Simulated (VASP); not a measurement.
# TeRh (P6_3/mmc) in VASP: single point with LDA

Aim: the single point of TeRh with LDA.

All numbers are computed with VASP 6.6.1; they aren't measurements. Logs are shortened: lines on timing, memory, paths and dates and some standing lists are left out, and cuts for length are marked.

### 1 Starting point

Symmetry: P6_3/mmc, No. 194, hexagonal system. The conventional cell has a = 3.990 Å, b = 3.990 Å, c = 5.660 Å, α = 90.00°, β = 90.00°, γ = 120.00°. Te (site symmetry -6m2) is surrounded by 6 Rh at 2.70 Å. Rh (site symmetry -3m) has 6 Te at 2.70 Å and 2 Rh at 2.83 Å as nearest neighbours.

### 2 Single point, LDA

INCAR reads:

```
SYSTEM = TeRh
PREC     = Accurate       ! precision mode
ENCUT    = 520            ! plane-wave cutoff, eV
EDIFF    = 1E-6           ! SCF threshold, eV
ISMEAR   = -1             ! smearing method
SIGMA    = 0.1            ! smearing width, eV
LREAL    = .FALSE.        ! projectors in reciprocal space
LASPH    = .TRUE.         ! aspherical terms in the spheres
NELM     = 60             ! most SCF steps
ALGO     = Normal         ! electronic algorithm
ISIF     = 2              ! what is computed and relaxed
LWAVE    = .FALSE.        ! write WAVECAR
LCHARG   = .TRUE.         ! write CHGCAR
LELF     = .TRUE.         ! ELF
LVHAR    = .TRUE.       
NBANDS   = 29             ! bands
```

KPOINTS reads:

```
Automatic mesh
0
G
  6 6 4
  0 0 0
```

POSCAR reads:

```
TeRh
1.0
    3.9900000000      0.0000000000      0.0000000000
   -1.9950000000      3.4554413611      0.0000000000
    0.0000000000      0.0000000000      5.6600000000
Te Rh
2 2
Direct
    0.3333333333      0.6666666667      0.2500000000
    0.6666666667      0.3333333333      0.7500000000
    0.0000000000      0.0000000000      0.0000000000
    0.0000000000      0.0000000000      0.5000000000
```

Potentials or basis: VASP PAW LDA potentials, release 64 (Te, Rh_pv).

Started as:

```console
> cat potpaw_LDA.64/Te/POTCAR potpaw_LDA.64/Rh_pv/POTCAR > POTCAR
> mpirun -np 1 vasp_std > vasp.out
```

OUTCAR:

```text
SYSTEM = TeRh
   PREC = Accurate
   ENCUT = 520
   EDIFF = 1E-6
   ISMEAR = -1
   LREAL = .FALSE.
   LASPH = .TRUE.
   NELM = 60
   ISIF = 2

 ion  position               nearest neighbor table
   1  0.333  0.667  0.250-   3 2.70   4 2.70   3 2.70   4 2.70   3 2.70   4 2.70   2 3.65   2 3.65
                             2 3.65   2 3.65   2 3.65   2 3.65
   2  0.667  0.333  0.750-   3 2.70   4 2.70   3 2.70   4 2.70   3 2.70   4 2.70   1 3.65   1 3.65
                             1 3.65   1 3.65   1 3.65   1 3.65
   3  0.000  0.000  0.000-   1 2.70   2 2.70   2 2.70   1 2.70   2 2.70   1 2.70   4 2.83   4 2.83

   4  0.000  0.000  0.500-   1 2.70   2 2.70   2 2.70   1 2.70   2 2.70   1 2.70   3 2.83   3 2.83

  LATTYP: Found a hexagonal cell.
 ALAT       =     3.9900000000
 C/A-ratio  =     1.4185463659

  Lattice vectors:

 A1 = (   3.9900000000,   0.0000000000,   0.0000000000)
 A2 = (  -1.9950000000,   3.4554413611,   0.0000000000)
 A3 = (   0.0000000000,   0.0000000000,   5.6600000000)

Analysis of symmetry for initial positions (statically):
=====================================================================
 Subroutine PRICEL returns:
 Original cell was already a primitive cell.

 Routine SETGRP: Setting up the symmetry group for a
 hexagonal supercell.

 Subroutine GETGRP returns: Found 24 space group operations
 (whereof 12 operations were pure point group operations)
 out of a pool of 24 trial point group operations.

The static configuration has the point symmetry D_3d.
 The point group associated with its full space group is D_6h.

Analysis of symmetry for dynamics (positions and initial velocities):
=====================================================================
 Subroutine PRICEL returns:
 Original cell was already a primitive cell.

 Routine SETGRP: Setting up the symmetry group for a
 hexagonal supercell.

 Subroutine GETGRP returns: Found 24 space group operations
 (whereof 12 operations were pure point group operations)
 out of a pool of 24 trial point group operations.

The dynamic configuration has the point symmetry D_3d.
 The point group associated with its full space group is D_6h.

 Subroutine INISYM returns: Found 24 space group operations
 (whereof 12 operations are pure point group operations),
 and found     1 'primitive' translations

----------------------------------------------------------------------------------------

                                     Primitive cell

  volume of cell :      78.0356
[... 89 lines left out ...]
   EDIFF  = 0.1E-05   stopping-criterion for ELM
   LREAL  =      F    real-space projection
   EDIFFG = 0.1E-04   stopping-criterion for IOM
   NSW    =      0    number of steps for IOM
   IBRION =     -1    ionic relax: 0-MD 1-quasi-New 2-CG
   NFREE  =      0    steps in history (QN), initial steepest desc. (CG)
   ISIF   =      2    stress and relaxation
   ISYM   =      2    0-nonsym 1-usesym 2-fastsym
   POTIM  = 0.5000    time-step for ionic-motion
   TEBEG  =    0.0;   TEEND  =   0.0 temperature during run
   PSTRESS=    0.0 pullay stress
   NELECT =      42.0000    total number of electrons
   NUPDOWN=      -1.0000    fix difference up-down
   EMIN   =  10.00;   EMAX   =-10.00  energy-range for DOS
   EFERMI =   0.00;   METHOD = LEGACY
   ISMEAR =    -1;   SIGMA  =   0.10  broadening in eV -4-tet -1-fermi 0-gaus
   EFERMI_NEDOS =   21; number of points for ismear=-14 and -15
   IALGO  =     38    algorithm
   IMIX   =      4    mixing-type and parameters
     AMIX     =   0.40;   BMIX     =  1.00
     AMIX_MAG =   1.60;   BMIX_MAG =  1.00
  volume/ion in A,a.u.               =      19.51       131.65
  Fermi-wavevector in a.u.,A,eV,Ry     =   1.331661  2.516474 24.127493  1.773321
  Thomas-Fermi vector in A             =   2.460655
   LORBIT       =      0    0 simple, 1 ext, 2 COOP (PROOUT), +10 PAW based schemes
   GGA     = CA    functional components
   LHFCALC =     F    Hartree Fock is set to
   AEXX    =    0.0000 exact exchange contribution
   IVDW    =     0    specifies the selected vdW correction
   LEPSILON=     F    determine dielectric tensor
   LRPA    =     F    only Hartree local field effects (RPA)
 non-spin polarized calculation
  energy-cutoff  :      520.00
  volume of cell :       78.04
 maximum number of plane-waves:      2116
 NGX is ok and might be reduce to    30
   NGX = 15   NGY = 15   NGZ = 21

 number of electron      42.0000023 magnetization

 Free energy of the ion-electron system (eV)
  ---------------------------------------------------
  ext. energy  EPLUGINS =         0.00000000
  ---------------------------------------------------
  free energy    TOTEN  =       -26.34237854 eV

  energy without entropy =      -26.24814488  energy(sigma->0) =      -26.29526171

 E-fermi :  10.4673     XC(G=0): -11.9127

 val. band max:       10.3779303524   @ k =   0.1667   0.1667   0.2500
 cond. band min:      10.4798743260   @ k =   0.3333  -0.0000   0.0000
 fundamental gap:      0.1019439737
 Fermi energy:        10.4673047016

 k-point     1 :       0.0000    0.0000    0.0000
  band No.  band energies     occupation
      1     -35.8091      2.00000
      2     -35.6317      2.00000
      3     -35.6317      2.00000
      4     -35.6060      2.00000
      5     -35.6060      2.00000
      6     -35.5598      2.00000
[... 661 lines left out ...]
     28      16.6679      0.00000
     29      19.0165      0.00000

------------------------ aborting loop because EDIFF is reached ----------------------------------------

  FORCE on cell =-STRESS in cart. coord.  units (eV):
  Direction    XX          YY          ZZ          XY          YZ          ZX
  --------------------------------------------------------------------------------------
  -------------------------------------------------------------------------------------
  Total       -1.2565255     -1.2565255     -1.7608465      0.0000000      0.0000000      0.0000000
  in kB      -25.7981785    -25.7981785    -36.1525751      0.0000000      0.0000000      0.0000000
  external PRESSURE =     -29.2496440 kB  Pullay stress =       0.0000000 kB

 VOLUME and BASIS-vectors are now :
 -----------------------------------------------------------------------------
  energy-cutoff  :      520.00
  volume of cell :       78.04
      direct lattice vectors                 reciprocal lattice vectors
     3.990000000  0.000000000  0.000000000     0.250626566  0.144699316  0.000000000
    -1.995000000  3.455441361  0.000000000     0.000000000  0.289398631  0.000000000
     0.000000000  0.000000000  5.660000000     0.000000000  0.000000000  0.176678445

 POSITION                                       TOTAL-FORCE (eV/Angst)
 -----------------------------------------------------------------------------------
     -0.00000      2.30363      1.41500         0.000000     -0.000000      0.000000
      1.99500      1.15181      4.24500        -0.000000      0.000000      0.000000
      0.00000      0.00000      0.00000        -0.000000      0.000000      0.000000
      0.00000      0.00000      2.83000        -0.000000      0.000000      0.000000
 -----------------------------------------------------------------------------------
    total drift:                               -0.000000      0.000000      0.000000

  FREE ENERGIE OF THE ION-ELECTRON SYSTEM (eV)
  ---------------------------------------------------
  free  energy   TOTEN  =       -26.3423785350 eV

  energy  without entropy=      -26.2481448755  energy(sigma->0) =      -26.29526171
```

OSZICAR:

```text
N       E                     dE             d eps       ncg     rms          rms(c)
DAV:   1     0.367372555500E+03    0.36737E+03   -0.23283E+04  1378   0.140E+03
DAV:   2    -0.119543597160E+02   -0.37933E+03   -0.36888E+03  1353   0.385E+02
DAV:   3    -0.264736995433E+02   -0.14519E+02   -0.14236E+02  1431   0.747E+01
DAV:   4    -0.267082525650E+02   -0.23455E+00   -0.23415E+00  1379   0.926E+00
DAV:   5    -0.267134422238E+02   -0.51897E-02   -0.51895E-02  1380   0.140E+00    0.149E+01
DAV:   6    -0.264343371673E+02    0.27911E+00   -0.27557E-01  1318   0.391E+00    0.819E+00
DAV:   7    -0.263555553516E+02    0.78782E-01   -0.19602E-01  1266   0.212E+00    0.132E+00
DAV:   8    -0.263438391034E+02    0.11716E-01   -0.54824E-02  1298   0.182E+00    0.113E+00
DAV:   9    -0.263436090821E+02    0.23002E-03   -0.21460E-03  1430   0.244E-01    0.921E-01
DAV:  10    -0.263425109006E+02    0.10982E-02   -0.45752E-03  1303   0.547E-01    0.277E-01
DAV:  11    -0.263423933727E+02    0.11753E-03   -0.17501E-04  1318   0.999E-02    0.185E-01
DAV:  12    -0.263423835168E+02    0.98559E-05   -0.34104E-05  1336   0.257E-02    0.459E-02
DAV:  13    -0.263423792769E+02    0.42399E-05   -0.47047E-06  1328   0.124E-02    0.172E-02
DAV:  14    -0.263423785350E+02    0.74193E-06   -0.23139E-06  1133   0.795E-03
   1 F= -.26342379E+02 E0= -.26295262E+02  d E =-.942337E-01
```

Run time: 47 s. Hardware: 1 thread of AMD EPYC 7R43 (Zen 3), shared host; peak memory 0.14 GiB.

Results:

| Property | Result |
| --- | --- |
| Free energy | -26.3424 eV |
| Pressure | -2.9 GPa |
| Band gap on the k mesh | none (metal or under the smearing width) |

Stress tensor (GPa, compression positive):
```
-2.58  0.00  0.00
 0.00 -2.58  0.00
 0.00  0.00 -3.62
```

Levels at points of the mesh, in eV from the Fermi level:
```csv
k point,band 18,band 19,band 20,band 21,band 22,band 23,band 24,band 25
"(0.00, 0.00, 0.00)",-1.36,-1.05,-1.05,0.34,0.89,2.46,3.03,3.03
"(0.50, 0.00, 0.00)",-2.08,-1.69,-1.32,-1.30,-0.37,1.95,3.22,4.08
"(0.00, 0.00, 0.50)",-2.54,-1.42,-1.42,1.65,1.65,1.65,1.65,4.90
"(0.50, 0.00, 0.50)",-2.02,-1.87,-1.87,0.23,0.23,1.44,1.44,3.55
```

Spin-orbit coupling is left out, which matters for the levels of Te.
